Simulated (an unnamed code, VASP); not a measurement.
# Cross-check of MoS2 between VASP and the unnamed code, part 2 of 2

One calculation is typed for both programs; each brings its own data sets and cutoff. How far apart do they land?

VASP 6.6.1 and the unnamed code.

So far: The structure; the unnamed code: band structure, LDA.

## (3) VASP: band structure, LDA

Level of this step: LDA, no spin polarisation; plane waves and PAW (S, Mo) (VASP).

The same cell, functional (in two slightly different forms), mesh and smearing now go to VASP, with its own data sets and cutoff.

Lines of VASP's logs that name or quote its potential files are left out.

The input, INCAR:

```
SYSTEM = MoS2
PREC = Normal
ENCUT = 300
EDIFF = 1E-06
NELM = 120
ISMEAR = 0
SIGMA = 0.05
LREAL = .FALSE.
ALGO = Fast
GGA = CA
NBANDS = 49
LORBIT = 11
LWAVE = .FALSE.
LCHARG = .TRUE.
IDIPOL = 3
LDIPOL = .TRUE.
DIPOL = 0.5 0.5 0.5
LVHAR = .TRUE.
LVACPOTAV = .TRUE.
LELF = .TRUE.
NEDOS = 1500
```

The input, POSCAR:

```
MoS2
1.0
    3.1710000000      0.0000000000      0.0000000000
   -1.5855000000      2.7461665550      0.0000000000
    0.0000000000      0.0000000000     30.2874916668
S Mo
6 3
Direct
    0.6666666670      0.3333333330      0.7460116613
    0.3333333330      0.6666666670      0.6427384118
    0.0000000000      0.0000000000      0.5516961773
    0.6666666670      0.3333333330      0.4483038227
    0.3333333330      0.6666666670      0.3572615882
    0.0000000000      0.0000000000      0.2539883387
    0.0000000000      0.0000000000      0.6943933197
    0.3333333330      0.6666666670      0.5000000000
    0.6666666670      0.3333333330      0.3056066803
```

The input, KPOINTS:

```
Automatic mesh
0
Gamma
9 9 1
0 0 0
```

The input, KPOINTS_OPT:

```
Line mode
14
Line-mode
Reciprocal
  0.00000000   0.00000000   0.00000000 GAMMA
  0.50000000   0.00000000   0.00000000 M

  0.50000000   0.00000000   0.00000000 M
  0.33333333   0.33333333   0.00000000 K

  0.33333333   0.33333333   0.00000000 K
  0.00000000   0.00000000   0.00000000 GAMMA
```

PAW data sets: S and Mo (LDA family, release 64).

On the command line:

```bash
$ mpirun -np 4 vasp_std
```

Numbers of over 12 decimals in the logs are rounded to 6 here.

What it wrote:

```text
[banner, memory and clock lines left out]
running    4 mpi-ranks, on    1 nodes
 distrk:  each k-point on    4 cores,    1 groups
 distr:  one band on    1 cores,    4 groups

 POSCAR found type information on POSCAR S Mo
 POSCAR found :  2 types and       9 ions
 LDA part: xc-table for (Slater(with rela. corr.)+CA(PZ))
 , standard interpolation
|                                                                             |
|           W    W    AA    RRRRR   N    N  II  N    N   GGGG   !!!           |
|           W    W   A  A   R    R  NN   N  II  NN   N  G    G  !!!           |
|           W    W  A    A  R    R  N N  N  II  N N  N  G       !!!           |
|           W WW W  AAAAAA  RRRRR   N  N N  II  N  N N  G  GGG   !            |
|           WW  WW  A    A  R   R   N   NN  II  N   NN  G    G                |
|           W    W  A    A  R    R  N    N  II  N    N   GGGG   !!!           |
|                                                                             |
|     The number of bands has been changed from the values supplied in        |
|     The orbitals not found in the WAVECAR file will be initialized with     |
|     random numbers, which is usually adequate. For correlated               |
|     calculations, however, you should redo the groundstate calculation.     |
|     I found NBANDS = 49. Now, NBANDS = 52.                                  |
|                                                                             |

 POSCAR, INCAR and KPOINTS ok, starting setup
 FFT: planning ... GRIDC
 FFT: planning ... GRID_SOFT
 FFT: planning ... GRID
 WAVECAR not read
 entering main loop
       N       E                     dE             d eps       ncg     rms          rms(c)
DAV:   1     0.213209065341E+03    0.21321E+03   -0.16103E+04  1272   0.560E+02
DAV:   2    -0.537322899276E+02   -0.26694E+03   -0.25173E+03  1584   0.160E+02
DAV:   3    -0.749875700884E+02   -0.21255E+02   -0.20753E+02  1584   0.449E+01
DAV:   4    -0.755352951722E+02   -0.54773E+00   -0.54650E+00  1672   0.806E+00
DAV:   5    -0.755505320165E+02   -0.15237E-01   -0.15232E-01  1576   0.129E+00    0.448E+01
RMM:   6    -0.724041358831E+02    0.31464E+01   -0.11550E+01  1328   0.891E+00    0.170E+01
RMM:   7    -0.721885071379E+02    0.21563E+00   -0.43774E+00  1265   0.562E+00    0.143E+01
RMM:   8    -0.708534977453E+02    0.13350E+01   -0.20120E+00  1345   0.426E+00    0.221E+00
RMM:   9    -0.708712383409E+02   -0.17741E-01   -0.22800E-01  1526   0.163E+00    0.148E+00
RMM:  10    -0.707960767704E+02    0.75162E-01   -0.35080E-02  1462   0.650E-01    0.389E-01
RMM:  11    -0.707940884557E+02    0.19883E-02   -0.64373E-03  1588   0.283E-01    0.322E-01
RMM:  12    -0.707936788701E+02    0.40959E-03   -0.24575E-03  1614   0.148E-01    0.184E-01
RMM:  13    -0.707937710760E+02   -0.92206E-04   -0.69463E-04  1554   0.836E-02    0.588E-02
RMM:  14    -0.707938425396E+02   -0.71464E-04   -0.16208E-04  1584   0.446E-02    0.221E-02
[...]
RMM:  18    -0.707942446098E+02   -0.26389E-04   -0.37840E-06  1399   0.559E-03    0.537E-03
RMM:  19    -0.707942695200E+02   -0.24910E-04   -0.46301E-06  1387   0.433E-03    0.293E-03
RMM:  20    -0.707942877304E+02   -0.18210E-04   -0.12032E-06  1283   0.279E-03    0.206E-03
RMM:  21    -0.707942978050E+02   -0.10075E-04   -0.89939E-07  1221   0.223E-03    0.197E-03
RMM:  22    -0.707943077350E+02   -0.99300E-05   -0.20797E-07  1120   0.134E-03    0.662E-04
RMM:  23    -0.707943115452E+02   -0.38103E-05   -0.51258E-08   840   0.683E-04    0.637E-04
RMM:  24    -0.707943149238E+02   -0.33786E-05   -0.11540E-07  1077   0.929E-04    0.498E-04
RMM:  25    -0.707943151141E+02   -0.19031E-06   -0.58654E-09   650   0.454E-04
|                                                                             |
|           W    W    AA    RRRRR   N    N  II  N    N   GGGG   !!!           |
|           W    W   A  A   R    R  NN   N  II  NN   N  G    G  !!!           |
|           W    W  A    A  R    R  N N  N  II  N N  N  G       !!!           |
|           W WW W  AAAAAA  RRRRR   N  N N  II  N  N N  G  GGG   !            |
|           WW  WW  A    A  R   R   N   NN  II  N   NN  G    G                |
|           W    W  A    A  R    R  N    N  II  N    N   GGGG   !!!           |
|                                                                             |
|     Did not find any points to average over, which means that no vacuum     |
|     field-free region was found. Please increase the size of  your cell     |
|     in the dimension of the dipole correction to obtain accurate            |
|     workfunction values.                                                    |
|                                                                             |

   1 F= -.70794315E+02 E0= -.70791619E+02  d E =-.539233E-02
 Start KPOINTS_OPT (optional k-point list driver)
k-point batch [1-12\42]
       N       E                     dE             ncg
DAV:   1     0.803839129689E+03   -0.56924E+04     1248
DAV:   2    -0.245829234067E+04   -0.32621E+04     1588
DAV:   3    -0.271943064990E+04   -0.26114E+03     1520
DAV:   4    -0.272618055187E+04   -0.67499E+01     1616
DAV:   5    -0.272636930629E+04   -0.18875E+00     1508
DAV:   6    -0.272637742839E+04   -0.81221E-02     1704
DAV:   7    -0.272637769054E+04   -0.26215E-03     1508
DAV:   8    -0.272637770430E+04   -0.13755E-04     1464
DAV:   9    -0.272637770480E+04   -0.50339E-06     1028
[...]
k-point batch [37-42\42]
       N       E                     dE             ncg
DAV:   1     0.768012900340E+04   -0.44955E+03      632
DAV:   2     0.604268744162E+04   -0.16374E+04      776
DAV:   3     0.591428086244E+04   -0.12841E+03      744
DAV:   4     0.591082980328E+04   -0.34511E+01      840
DAV:   5     0.591070274540E+04   -0.12706E+00      784
DAV:   6     0.591069955511E+04   -0.31903E-02      864
DAV:   7     0.591069945695E+04   -0.98166E-04      784
DAV:   8     0.591069945272E+04   -0.42318E-05      744
DAV:   9     0.591069945256E+04   -0.15464E-06      504
```

From OUTCAR (step 3):

```text
ion  position               nearest neighbor table
   1  0.667  0.333  0.746-   7 2.41   7 2.41   7 2.41
   2  0.333  0.667  0.643-   7 2.41   7 2.41   7 2.41
   3  0.000  0.000  0.552-   8 2.41   8 2.41   8 2.41
   4  0.667  0.333  0.448-   8 2.41   8 2.41   8 2.41
   5  0.333  0.667  0.357-   9 2.41   9 2.41   9 2.41
   6  0.000  0.000  0.254-   9 2.41   9 2.41   9 2.41
   7  0.000  0.000  0.694-   1 2.41   1 2.41   1 2.41   2 2.41   2 2.41   2 2.41
   8  0.333  0.667  0.500-   4 2.41   3 2.41   4 2.41   3 2.41   3 2.41   4 2.41
   9  0.667  0.333  0.306-   6 2.41   6 2.41   6 2.41   5 2.41   5 2.41   5 2.41

  LATTYP: Found a hexagonal cell.
 ALAT       =     3.1710000000
 C/A-ratio  =     9.5514007149

 Subroutine GETGRP returns: Found 12 space group operations
 (whereof  6 operations were pure point group operations)

The static configuration has the point symmetry C_3v.
 The point group associated with its full space group is D_3d.

 Found     12 irreducible k-points:

   k-points           NKPTS =     12   k-points in BZ     NKDIM =     12   number of bands    NBANDS=     52

   dimension x,y,z NGX =    14 NGY =   14 NGZ =  128
   dimension x,y,z NGXF=    28 NGYF=   28 NGZF=  256

   ENCUT  =  300.0 eV  22.05 Ry    4.70 a.u.   4.48  4.48 42.77*2*pi/ulx,y,z

   NELECT =      54.0000    total number of electrons

 k-points in reciprocal lattice and weights: Automatic mesh
   0.00000000  0.00000000  0.00000000       0.012
   0.11111111  0.00000000  0.00000000       0.074
   0.22222222 -0.00000000  0.00000000       0.074
   0.33333333  0.00000000  0.00000000       0.074
   0.44444444 -0.00000000  0.00000000       0.074
   0.11111111  0.11111111  0.00000000       0.074
   0.22222222  0.11111111  0.00000000       0.148
   0.33333333  0.11111111  0.00000000       0.148
   0.44444444  0.11111111  0.00000000       0.074
   0.22222222  0.22222222  0.00000000       0.074
   0.33333333  0.22222222  0.00000000       0.148
   0.33333333  0.33333333  0.00000000       0.025

 dipolmoment           0.000000      0.000000     -0.000022 electrons x Angstroem

 average (electrostatic) potential at core
       1 -91.0271       2 -91.0807       3 -91.0759       4 -91.0759       5 -91.0805
       6 -91.0266       7 -42.9308       8 -42.9265       9 -42.9304

 E-fermi :   1.3874

 k-point     1 :       0.0000    0.0000    0.0000
  band No.  band energies     occupation
    ...
     27       1.2793      1.99778
     28       1.2793      1.99778
     29       1.3648      1.47834
     30       1.3648      1.47821
     31       1.4059      0.60092
     32       1.4304      0.22456
     33       1.4304      0.22447
     34       4.7019      0.00000
     35       4.7019      0.00000
     36       4.7952      0.00000
    ...

 k-point     2 :       0.1111    0.0000    0.0000
  band No.  band energies     occupation
    ...
     23      -0.0129      2.00000
     24       0.0233      2.00000
     25       0.3486      2.00000
     26       0.7520      2.00000
     27       0.8370      2.00000
     28       1.6100      0.00000
     29       1.7962      0.00000
     30       1.8194      0.00000
     31       1.8773      0.00000
     32       1.9463      0.00000
    ...

 k-point     3 :       0.2222   -0.0000    0.0000
  band No.  band energies     occupation
    ...
     23      -0.4038      2.00000
     24      -0.3754      2.00000
     25       0.0500      2.00000
     26       0.2135      2.00000
     27       0.3640      2.00000
     28       1.8408      0.00000
     29       2.1102      0.00000
     30       2.1893      0.00000
     31       2.2865      0.00000
     32       2.3783      0.00000
    ...

  Total       -4.7907037     -4.7907037     -0.8129464      0.0000000      0.0000000     -0.0000000
  in kB      -29.1020426    -29.1020426     -4.9383976      0.0000000      0.0000000     -0.0000000
  external PRESSURE =     -21.0474942 kB  Pullay stress =       0.0000000 kB

  energy-cutoff  :      300.00
  volume of cell :      263.75
      direct lattice vectors                 reciprocal lattice vectors
     3.171000000  0.000000000  0.000000000     0.315357931  0.182071987  0.000000000
    -1.585500000  2.746166555  0.000000000     0.000000000  0.364143973  0.000000000
     0.000000000  0.000000000 30.287491667     0.000000000  0.000000000  0.033016930

 POSITION                                       TOTAL-FORCE (eV/Angst)
 -----------------------------------------------------------------------------------
      1.58550      0.91539     22.59482        -0.000000     -0.000000     -0.014951
     -0.00000      1.83078     19.46693        -0.000000     -0.000000     -0.017065
      0.00000      0.00000     16.70949        -0.000000      0.000000      0.001000
      1.58550      0.91539     13.57800         0.000000     -0.000000     -0.001000
     -0.00000      1.83078     10.82056        -0.000000     -0.000000      0.017065
      0.00000      0.00000      7.69267         0.000000     -0.000000      0.014951
      0.00000      0.00000     21.03143         0.000000     -0.000000      0.010022
     -0.00000      1.83078     15.14375        -0.000000     -0.000000     -0.000000
      1.58550      0.91539      9.25606        -0.000000     -0.000000     -0.010022
 -----------------------------------------------------------------------------------
    total drift:                               -0.000002     -0.000000     -0.001376

  FREE ENERGIE OF THE ION-ELECTRON SYSTEM (eV)
  ---------------------------------------------------
  free  energy   TOTEN  =       -70.7943151141 eV

  energy  without entropy=      -70.7889227836  energy(sigma->0) =      -70.79161895

 vacuum level on the upper side and lower side of the slab         6.855         6.856

 total charge
# of ion       s       p       d       tot
------------------------------------------
    1        1.365   2.318   0.000   3.682
    2        1.367   2.309   0.000   3.677
    3        1.367   2.309   0.000   3.676
    4        1.367   2.309   0.000   3.676
    5        1.367   2.309   0.000   3.677
    6        1.365   2.318   0.000   3.682
    7        0.427   0.611   4.424   5.462
    8        0.425   0.608   4.425   5.458
    9        0.427   0.611   4.424   5.462
--------------------------------------------------
tot          9.477  15.703  13.273  38.453

[... 3 further parts left out ...]
```

The data set Mo keeps the semicore shell frozen, which is cheaper and a little less accurate.

## (4) Comparison

Known differences besides the PAW data sets themselves: the two LDA forms differ slightly; the data sets hold 78 valence electrons in the unnamed code (default PAW (the set named soft_2) files) and 54 in VASP; the cutoff is 420 eV in the unnamed code and 300 eV in VASP (PREC = Normal); the unnamed code makes its cores anew for this functional, VASP keeps those of its LDA data sets. Total energies have different zeros and are not compared.

Compared:

```csv
quantity,unnamed code,VASP,difference
"work function, lower of the two faces (eV)",5.49,5.47,+0.02
"work function, higher of the two faces (eV)",5.49,5.47,+0.02
```

At this near-relaxed geometry the largest component of a force difference is 95 meV/Å. Levels from 3 eV below to 2 eV above the Fermi level differ by 21 meV r.m.s. and 57 meV at most; each VASP level is matched to the nearest of the unnamed code, which flatters the figure a little.

## (5) Further runs

The difference is large enough to ask for its cause, so further runs change the set-up of one program at a time, as the table lists.

```csv
run,r.m.s. force difference (meV/Å)
as above,44
"cores kept as stored, as VASP does, whose cores stay as stored",36
The unnamed code's larger PAW set (cutoff 640 eV),43
norm-conserving potentials (cutoff 1088 eV),40
```

Wall times of the further runs, in the table's order: the unnamed code 11 s, the unnamed code 22 s and the unnamed code 40 s, on 4 threads of Arm Neoverse V1, shared host.

## (6) Outcome

| Property | Result |
| --- | --- |
| r.m.s. force difference (band structure, LDA) | 44 meV/Å |

What this shows: The r.m.s. force difference is 44 meV/Å (band structure, LDA), beyond the 12 meV/Å picked in this series as the mark of a large difference. For band structure, LDA: no further run halves the r.m.s. force difference; only the unnamed code's side was varied, and the unnamed code's runs with other potentials lie closer to each other than to VASP, which for this quantity points to VASP's side; this was not tested here. Differences of this kind measure data sets and numerical settings, not the functional's error against experiment.

[Lines on the potential files, build, host, timing and source positions are cut from VASP's logs without a mark.]

[Logs are printed without paths, hosts, clocks, repeated set-up lines and the standing remarks that a program may print on its own settings, such as how far it seeks lower states.]

[Hosts, paths, dates, database ids (printed as entryN), source tags and the programs' standing remarks are cut or masked in the printed files.]
